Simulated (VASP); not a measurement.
# Zn14Sn (a cell with a defect) in VASP: notebook

Runs on Zn14Sn (a cell with a defect). Level: PBE. Tasks: single point.

Program: VASP 6.6.1. These are calculated values, not measurements. Logs are shortened: lines on timing, memory, paths and dates and some standing lists are left out, and cuts for length are marked.

### Step 1. The cell of the first run

The cell holds a defect, 15 atoms: a = 6.805 Å, b = 6.805 Å, c = 6.805 Å, α = 109.47°, β = 109.47°, γ = 109.47°.

### Step 2. Single point, PBE

Contents of INCAR:

```
PREC     = Accurate       # precision mode
ENCUT    = 520            # plane-wave cutoff, eV
EDIFF    = 1E-6           # SCF threshold, eV
ISMEAR   = 0              # smearing method
SIGMA    = 0.1            # smearing width, eV
LREAL    = Auto         
LASPH    = T              # aspherical terms in the spheres
NELM     = 100            # most SCF steps
ALGO     = Normal         # electronic algorithm
ISIF     = 2              # what is computed and relaxed
LWAVE    = F              # write WAVECAR
LCHARG   = F              # write CHGCAR
GGA      = PE             # functional
NBANDS   = 104            # bands
```

Contents of KPOINTS:

```
Automatic mesh
0
Gamma
  4 4 4
  0.5 0.5 0.5
```

Contents of POSCAR:

```
Zn14Sn
1.0
   -3.9288069975     -3.9288069975     -3.9288069975
   -3.9288069975      3.9288069975      3.9288069975
    3.9288069975      3.9288069975     -3.9288069975
Sn Zn
1 14
Direct
    0.7500000641      0.0584585856      0.1915416055
    0.5025977355     -0.0046533210      0.5020008622
    0.3242701922      0.0243305411      0.7999395241
    0.7500000641      0.4760882887      0.7739116485
    0.4920178062      0.2942740635      0.2818906606
    0.2659997044      0.2365457251      0.5294538524
   -0.0025978624      0.2427488804      0.7494030635
    0.0079821941     -0.0318907241     -0.0442739997
    0.7499999368      0.7725119870      0.4774878229
    0.4920178062      0.7101271459      0.6977437430
    0.5025977355      0.5005968736      0.0072510561
    0.1757296809      0.4500602858      0.2256692682
    0.0079821941      0.5522561942      0.5398729185
    0.2340002959      0.7205459575      0.0134542114
   -0.0025978624      0.7479990750      0.2546532575
```

Potentials or basis: VASP PAW PBE potentials, release 64 (Sn_d, Zn).

Launch:

```console
> cat potpaw_PBE.64/Sn_d/POTCAR potpaw_PBE.64/Zn/POTCAR > POTCAR
> mpirun -np 1 vasp_std > vasp.out
```

OUTCAR:

```text
PREC = Accurate
   ENCUT = 520
   EDIFF = 1E-6
   ISMEAR = 0
   LREAL = Auto
   LASPH = T
   NELM = 100
   ISIF = 2
   GGA = PE

 ion  position               nearest neighbor table
   1  0.750  0.058  0.192-  13 2.82   5 2.82   8 2.82  10 2.82   6 3.00  14 3.00  12 3.09   3 3.09
                             7 3.16  15 3.16   2 3.16  11 3.16   9 3.18
   2  0.503  0.995  0.502-   9 2.62   6 2.66   3 2.67   4 2.68  10 2.69  14 2.72   7 2.75  15 2.81
                             5 2.91   1 3.16
   3  0.324  0.024  0.800-  13 2.67   8 2.67   2 2.67  11 2.67   6 2.70  10 2.74   5 2.74  14 2.92
                             1 3.09
   4  0.750  0.476  0.774-   7 2.68   2 2.68  15 2.68  11 2.68  14 2.69   6 2.69  13 2.77   8 2.77
                             5 2.77  10 2.77
   5  0.492  0.294  0.282-   6 2.67  12 2.67   9 2.68  11 2.69   3 2.74   8 2.77   4 2.77   1 2.82
                            13 2.87   2 2.91
   6  0.266  0.237  0.529-   2 2.66  11 2.66   5 2.67  10 2.67   4 2.69   3 2.70  15 2.72   7 2.72
                            12 2.92   1 3.00
   7  0.997  0.243  0.749-   9 2.62  14 2.66  12 2.67   4 2.68   8 2.69   6 2.72   2 2.75  11 2.81
                            13 2.91   1 3.16
   8  0.008  0.968  0.956-  14 2.67   3 2.67   9 2.68   7 2.69  12 2.74   5 2.77   4 2.77   1 2.82
                            10 2.87  15 2.91
   9  0.750  0.773  0.477-  15 2.62  11 2.62   2 2.62   7 2.62   5 2.68  10 2.68  13 2.68   8 2.68
                             1 3.18
  10  0.492  0.710  0.698-   6 2.67  12 2.67   9 2.68   2 2.69   3 2.74  13 2.77   4 2.77   1 2.82
                             8 2.87  11 2.91
  11  0.503  0.501  0.007-   9 2.62   6 2.66   3 2.67   4 2.68   5 2.69  14 2.72  15 2.75   7 2.81
                            10 2.91   1 3.16
  12  0.176  0.450  0.226-   5 2.67  10 2.67   7 2.67  15 2.67  14 2.70   8 2.74  13 2.74   6 2.92
                             1 3.09
  13  0.008  0.552  0.540-  14 2.67   3 2.67   9 2.68  15 2.69  12 2.74  10 2.77   4 2.77   1 2.82
                             5 2.87   7 2.91
  14  0.234  0.721  0.013-   7 2.66  15 2.66  13 2.67   8 2.67   4 2.69  12 2.70  11 2.72   2 2.72
                             3 2.92   1 3.00
  15  0.997  0.748  0.255-   9 2.62  14 2.66  12 2.67   4 2.68  13 2.69   6 2.72  11 2.75   2 2.81
                             8 2.91   1 3.16

  LATTYP: Found a body centered cubic cell.
 ALAT       =     7.8576139950

  Lattice vectors:

 A1 = (  -3.9288069975,  -3.9288069975,  -3.9288069975)
 A2 = (  -3.9288069975,   3.9288069975,   3.9288069975)
 A3 = (   3.9288069975,   3.9288069975,  -3.9288069975)

Analysis of symmetry for initial positions (statically):
=====================================================================
 Subroutine PRICEL returns:
 Original cell was already a primitive cell.

 Routine SETGRP: Setting up the symmetry group for a
 body centered cubic supercell.

 Subroutine GETGRP returns: Found  4 space group operations
 (whereof  1 operations were pure point group operations)
 out of a pool of 48 trial point group operations.

The static configuration has the point symmetry C_1 .
 The point group associated with its full space group is C_2v.

Analysis of symmetry for dynamics (positions and initial velocities):
=====================================================================
 Subroutine PRICEL returns:
 Original cell was already a primitive cell.

 Routine SETGRP: Setting up the symmetry group for a
 body centered cubic supercell.

 Subroutine GETGRP returns: Found  4 space group operations
 (whereof  1 operations were pure point group operations)
 out of a pool of 48 trial point group operations.

The dynamic configuration has the point symmetry C_1 .
 The point group associated with its full space group is C_2v.

 Subroutine INISYM returns: Found  4 space group operations
 (whereof  1 operations are pure point group operations),
 and found     1 'primitive' translations

----------------------------------------------------------------------------------------

                                     Primitive cell

  volume of cell :     242.5728

  direct lattice vectors                    reciprocal lattice vectors
    -3.928806998 -3.928806998 -3.928806998    -0.127265096  0.000000000 -0.127265096
    -3.928806998  3.928806998  3.928806998    -0.127265096  0.127265096  0.000000000
     3.928806998  3.928806998 -3.928806998     0.000000000  0.127265096 -0.127265096

  length of vectors
     6.804893333  6.804893333  6.804893333     0.179980025  0.179980025  0.179980025

  position of ions in fractional coordinates (direct lattice)
     0.750000064  0.058458586  0.191541605
     0.502597735  0.995346679  0.502000862
     0.324270192  0.024330541  0.799939524
     0.750000064  0.476088289  0.773911648
     0.492017806  0.294274063  0.281890661
     0.265999704  0.236545725  0.529453852
     0.997402138  0.242748880  0.749403063
     0.007982194  0.968109276  0.955726000
     0.749999937  0.772511987  0.477487823
     0.492017806  0.710127146  0.697743743
     0.502597735  0.500596874  0.007251056
     0.175729681  0.450060286  0.225669268
[... 30 lines left out ...]
 Generating k-lattice:

  Cartesian coordinates                     Fractional coordinates (reciprocal lattice)
    -0.031816274  0.000000000 -0.031816274     0.250000000  0.000000000  0.000000000
    -0.031816274  0.031816274  0.000000000     0.000000000  0.250000000  0.000000000
     0.000000000  0.031816274 -0.031816274     0.000000000  0.000000000  0.250000000

  Length of vectors
     0.044995006  0.044995006  0.044995006

  Shift w.r.t. Gamma in fractional coordinates (k-lattice)
     0.500000000  0.500000000  0.500000000

 Subroutine IBZKPT returns following result:
 ===========================================

 Found     15 irreducible k-points:

 Following reciprocal coordinates:
            Coordinates               Weight
  0.125000  0.125000  0.125000      4.000000
  0.125000  0.125000 -0.375000      4.000000
  0.375000  0.125000  0.125000      2.000000
  0.125000  0.375000  0.125000      8.000000
  0.125000  0.375000  0.375000      2.000000
 -0.125000  0.125000  0.125000      2.000000
  0.125000 -0.125000  0.125000      4.000000
 -0.375000  0.375000  0.125000      8.000000
  0.125000 -0.375000  0.375000      4.000000
  0.375000  0.125000 -0.375000      8.000000
 -0.375000  0.125000 -0.125000      4.000000
 -0.375000 -0.375000  0.125000      4.000000
  0.125000 -0.375000 -0.375000      4.000000
 -0.375000  0.375000  0.375000      2.000000
  0.375000 -0.375000  0.375000      4.000000
   k-points           NKPTS =     15   k-points in BZ     NKDIM =     15   number of bands    NBANDS=    104
   number of dos      NEDOS =    301   number of ions     NIONS =     15
   total plane-waves  NPLWV = 157464
   dimension x,y,z NGX =    54 NGY =   54 NGZ =   54
   dimension x,y,z NGXF=   108 NGYF=  108 NGZF=  108
   ions per type =               1  14
   NGX,Y,Z   is equivalent  to a cutoff of  13.19, 13.19, 13.19 a.u.
   NGXF,Y,Z  is equivalent  to a cutoff of  26.38, 26.38, 26.38 a.u.
 SYSTEM =  unknown system
   PREC   = accura    normal or accurate (medium, high low for compatibility)
   ISTART =      0    job   : 0-new  1-cont  2-samecut
   ICHARG =      2    charge: 1-file 2-atom 10-const
   ISPIN  =      1    spin polarized calculation?
   LNONCOLLINEAR =      F non collinear calculations
   LSORBIT =      F    spin-orbit coupling
   LASPH  =      T    aspherical Exc in radial PAW
   ENCUT  =  520.0 eV  38.22 Ry    6.18 a.u.  12.65 12.65 12.65*2*pi/ulx,y,z
   NELM   =    100;   NELMIN=  2; NELMDL= -5     # of ELM steps
   EDIFF  = 0.1E-05   stopping-criterion for ELM
   LREAL  =      T    real-space projection
   EDIFFG = 0.1E-04   stopping-criterion for IOM
   NSW    =      0    number of steps for IOM
   IBRION =     -1    ionic relax: 0-MD 1-quasi-New 2-CG
   NFREE  =      0    steps in history (QN), initial steepest desc. (CG)
   ISIF   =      2    stress and relaxation
   ISYM   =      2    0-nonsym 1-usesym 2-fastsym
   POTIM  = 0.5000    time-step for ionic-motion
   TEBEG  =    0.0;   TEEND  =   0.0 temperature during run
   PSTRESS=    0.0 pullay stress
   NELECT =     182.0000    total number of electrons
   NUPDOWN=      -1.0000    fix difference up-down
   EMIN   =  10.00;   EMAX   =-10.00  energy-range for DOS
   EFERMI =   0.00;   METHOD = LEGACY
   ISMEAR =     0;   SIGMA  =   0.10  broadening in eV -4-tet -1-fermi 0-gaus
   EFERMI_NEDOS =   21; number of points for ismear=-14 and -15
   IALGO  =     38    algorithm
   IMIX   =      4    mixing-type and parameters
     AMIX     =   0.40;   BMIX     =  1.00
     AMIX_MAG =   1.60;   BMIX_MAG =  1.00
  volume/ion in A,a.u.               =      16.17       109.13
  Fermi-wavevector in a.u.,A,eV,Ry     =   1.487595  2.811146 30.108846  2.212938
  Thomas-Fermi vector in A             =   2.600736
   LORBIT       =      0    0 simple, 1 ext, 2 COOP (PROOUT), +10 PAW based schemes
   GGA     = PE    functional components
   LHFCALC =     F    Hartree Fock is set to
   AEXX    =    0.0000 exact exchange contribution
   IVDW    =     0    specifies the selected vdW correction
   LEPSILON=     F    determine dielectric tensor
   LRPA    =     F    only Hartree local field effects (RPA)
 non-spin polarized calculation
 Gauss-broadening in eV      SIGMA  =   0.10
  energy-cutoff  :      520.00
  volume of cell :      242.57
 maximum number of plane-waves:      6564
 NGX is ok and might be reduce to    54
   NGX = 25   NGY = 25   NGZ = 25

 number of electron     182.0000010 magnetization

 Free energy of the ion-electron system (eV)
  ---------------------------------------------------
  ext. energy  EPLUGINS =         0.00000000
  ---------------------------------------------------
  free energy    TOTEN  =       -18.23209414 eV

  energy without entropy =      -18.22096033  energy(sigma->0) =      -18.22652723

 E-fermi :   3.4659     XC(G=0): -11.3410

 val. band max:        3.4002790932   @ k =  -0.3750   0.1250  -0.1250
 cond. band min:       3.4743774185   @ k =  -0.3750   0.1250  -0.1250
 fundamental gap:      0.0740983253
 Fermi energy:         3.4658690987

 k-point     1 :       0.1250    0.1250    0.1250
  band No.  band energies     occupation
      1     -17.9735      2.00000
      2     -17.9710      2.00000
      3     -17.9700      2.00000
      4     -17.9521      2.00000
      5     -17.9508      2.00000
      6      -6.5030      2.00000
[... 1579 lines left out ...]
    102       6.9404      0.00000
    103       7.0565      0.00000
 [bands above 103 left out]

------------------------ aborting loop because EDIFF is reached ----------------------------------------

  FORCE on cell =-STRESS in cart. coord.  units (eV):
  Direction    XX          YY          ZZ          XY          YZ          ZX
  --------------------------------------------------------------------------------------
  -------------------------------------------------------------------------------------
  Total        2.4435813      4.4907909      2.4435813      0.0000000      0.0000000      0.8475258
  in kB       16.1396941     29.6613791     16.1396941      0.0000000      0.0000000      5.5978520
  external PRESSURE =      20.6469224 kB  Pullay stress =       0.0000000 kB

 VOLUME and BASIS-vectors are now :
 -----------------------------------------------------------------------------
  energy-cutoff  :      520.00
  volume of cell :      242.57
      direct lattice vectors                 reciprocal lattice vectors
    -3.928806998 -3.928806998 -3.928806998    -0.127265096  0.000000000 -0.127265096
    -3.928806998  3.928806998  3.928806998    -0.127265096  0.127265096  0.000000000
     3.928806998  3.928806998 -3.928806998     0.000000000  0.127265096 -0.127265096

 POSITION                                       TOTAL-FORCE (eV/Angst)
 -----------------------------------------------------------------------------------
     -2.42375     -1.96440     -3.46946        -0.001444      0.000000      0.001444
     -3.91287      3.90818     -0.03635         0.003910     -0.015424      0.002136
      1.77322      1.96440     -4.32121         0.009171      0.000000     -0.000493
     -1.77651      1.96440     -4.11670        -0.004946      0.000000      0.004946
     -1.98169      0.33060     -1.88439        -0.005522     -0.015244     -0.008492
      0.10572      1.96440     -2.19584         0.016256      0.000000      0.027733
     -1.92805     -0.02063     -5.90915        -0.002136     -0.015424     -0.003910
     -0.08001      7.52702      0.01729         0.008492      0.015244      0.005522
     -4.10570      1.96440     -1.78751        -0.001286      0.000000      0.001286
     -1.98169      3.59821     -1.88439        -0.005522      0.015244     -0.008492
     -3.91287      0.02063     -0.03635         0.003910      0.015424      0.002136
     -1.57200      1.96440      0.19118         0.000493      0.000000     -0.009171
     -0.08001      4.25940      0.01729         0.008492     -0.015244      0.005522
     -3.69737      1.96440      1.85869        -0.027733     -0.000000     -0.016256
     -5.85686      0.02063     -1.98034        -0.002136      0.015424     -0.003910
 -----------------------------------------------------------------------------------
    total drift:                                0.002766      0.001277     -0.004274

  FREE ENERGIE OF THE ION-ELECTRON SYSTEM (eV)
  ---------------------------------------------------
  free  energy   TOTEN  =       -18.2320941401 eV

  energy  without entropy=      -18.2209603254  energy(sigma->0) =      -18.22652723
```

Wall time 19 min (1 thread of Intel Xeon Platinum 8259CL at 2.50GHz (Skylake/Cascade Lake), shared host); peak memory 0.52 GiB.

What came out:

```yaml
Free_energy: -18.2321 eV
Pressure: 2.1 GPa
Largest_force: 0.032 eV/Å
Band_gap_on_the_k_mesh: zero (band 91 reaches 4.01 eV, above the bottom of band 92 at 3.27 eV)
```

Forces in eV/Å, atoms in the order of the input:
```
Sn  -0.001  0.000  0.001
Zn   0.004 -0.015  0.002
Zn   0.009  0.000  0.000
Zn  -0.005  0.000  0.005
Zn  -0.006 -0.015 -0.008
Zn   0.016  0.000  0.028
Zn  -0.002 -0.015 -0.004
Zn   0.008  0.015  0.006
Zn  -0.001  0.000  0.001
Zn  -0.006  0.015 -0.008
Zn   0.004  0.015  0.002
Zn   0.000  0.000 -0.009
Zn   0.008 -0.015  0.006
Zn  -0.028  0.000 -0.016
Zn  -0.002  0.015 -0.004
```

Stress tensor (GPa, compression positive):
```
1.61 0.00 0.56
0.00 2.97 0.00
0.56 0.00 1.61
```

Levels at points of the mesh, in eV from the Fermi level:
```
           k point  band 89  band 90  band 91  band 92  band 93  band 94
(0.12, 0.12, 0.12)    -1.71    -1.50    -1.13     0.54     0.93     1.18
```

Caveat: spin-orbit coupling is left out, which moves the levels of the heavy elements.

### Step 3. Single point, PBE

Contents of INCAR:

```
ALGO = Normal
EDIFF = 1E-7
ENCUT = 520
GGA = PE
ISIF = 2
ISMEAR = 0
LASPH = T
LCHARG = F
LREAL = Auto
LWAVE = F
NBANDS = 104
NELM = 100
PREC = Accurate
SIGMA = 0.1
```

KPOINTS is that of step 2.

Contents of POSCAR:

```
Zn14Sn
1.0
   -3.9288069975     -3.9288069975     -3.9288069975
   -3.9288069975      3.9288069975      3.9288069975
    3.9288069975      3.9288069975     -3.9288069975
Sn Zn
1 14
Direct
    0.7499999368      0.0780519380      0.1719481258
    0.5046934098     -0.0014107336      0.5031011962
    0.3053750161      0.0227473633      0.7826275259
    0.7500000641      0.4752573749      0.7747428168
    0.4907421009      0.2930739537      0.2845606823
    0.2498530726      0.2332080707      0.5166451295
   -0.0046935367      0.2438957935      0.7484077232
    0.0092578994     -0.0345606186     -0.0430740172
    0.7499999368      0.7736716265      0.4763281834
    0.4907419736      0.7061814189      0.6976680203
    0.5046934098      0.5015922139      0.0061041431
    0.1946248570      0.4673724113      0.2272525733
    0.0092578994      0.5523319169      0.5438185183
    0.2501470550      0.7333549349      0.0167919931
   -0.0046935367      0.7468987410      0.2514106701
```

Potentials or basis: VASP PAW PBE potentials, release 64 (Sn_d, Zn).

Launch:

```console
> cat potpaw_PBE.64/Sn_d/POTCAR potpaw_PBE.64/Zn/POTCAR > POTCAR
> mpirun -np 1 vasp_std > vasp.out
```

Run time: 24 min. Hardware: 1 thread of Intel Xeon Platinum 8259CL at 2.50GHz (Skylake/Cascade Lake), shared host; peak memory 0.52 GiB.

It converged, with:

| Item | Value |
| --- | --- |
| Free energy | -18.1938 eV |
| Pressure | 1.9 GPa |
| Largest force | 0.173 eV/Å |
| Band gap on the k mesh | zero (band 91 reaches 4.01 eV, above the bottom of band 92 at 3.31 eV) |

Forces on the atoms (eV/Å):
```
Sn   0.122  0.000 -0.122
Zn  -0.007 -0.009  0.018
Zn  -0.012  0.000 -0.065
Zn  -0.020  0.000  0.020
Zn  -0.031 -0.016  0.022
Zn  -0.034  0.000 -0.048
Zn  -0.018 -0.009  0.007
Zn  -0.022  0.016  0.031
Zn  -0.017  0.000  0.017
Zn  -0.031  0.016  0.022
Zn  -0.007  0.009  0.018
Zn   0.065  0.000  0.012
Zn  -0.022 -0.016  0.031
Zn   0.048  0.000  0.034
Zn  -0.018  0.009  0.007
```

Stress tensor (GPa, compression positive):
```
1.37 0.00 0.77
0.00 2.88 0.00
0.77 0.00 1.37
```

Levels at points of the mesh, in eV from the Fermi level:
```csv
k point,band 88,band 89,band 90,band 91,band 92,band 93,band 94,band 95
"(0.12, 0.12, 0.12)",-1.80,-1.70,-1.53,-1.23,0.50,0.90,1.17,2.84
```

Caveat: spin-orbit coupling is left out, which moves the levels of the heavy elements.
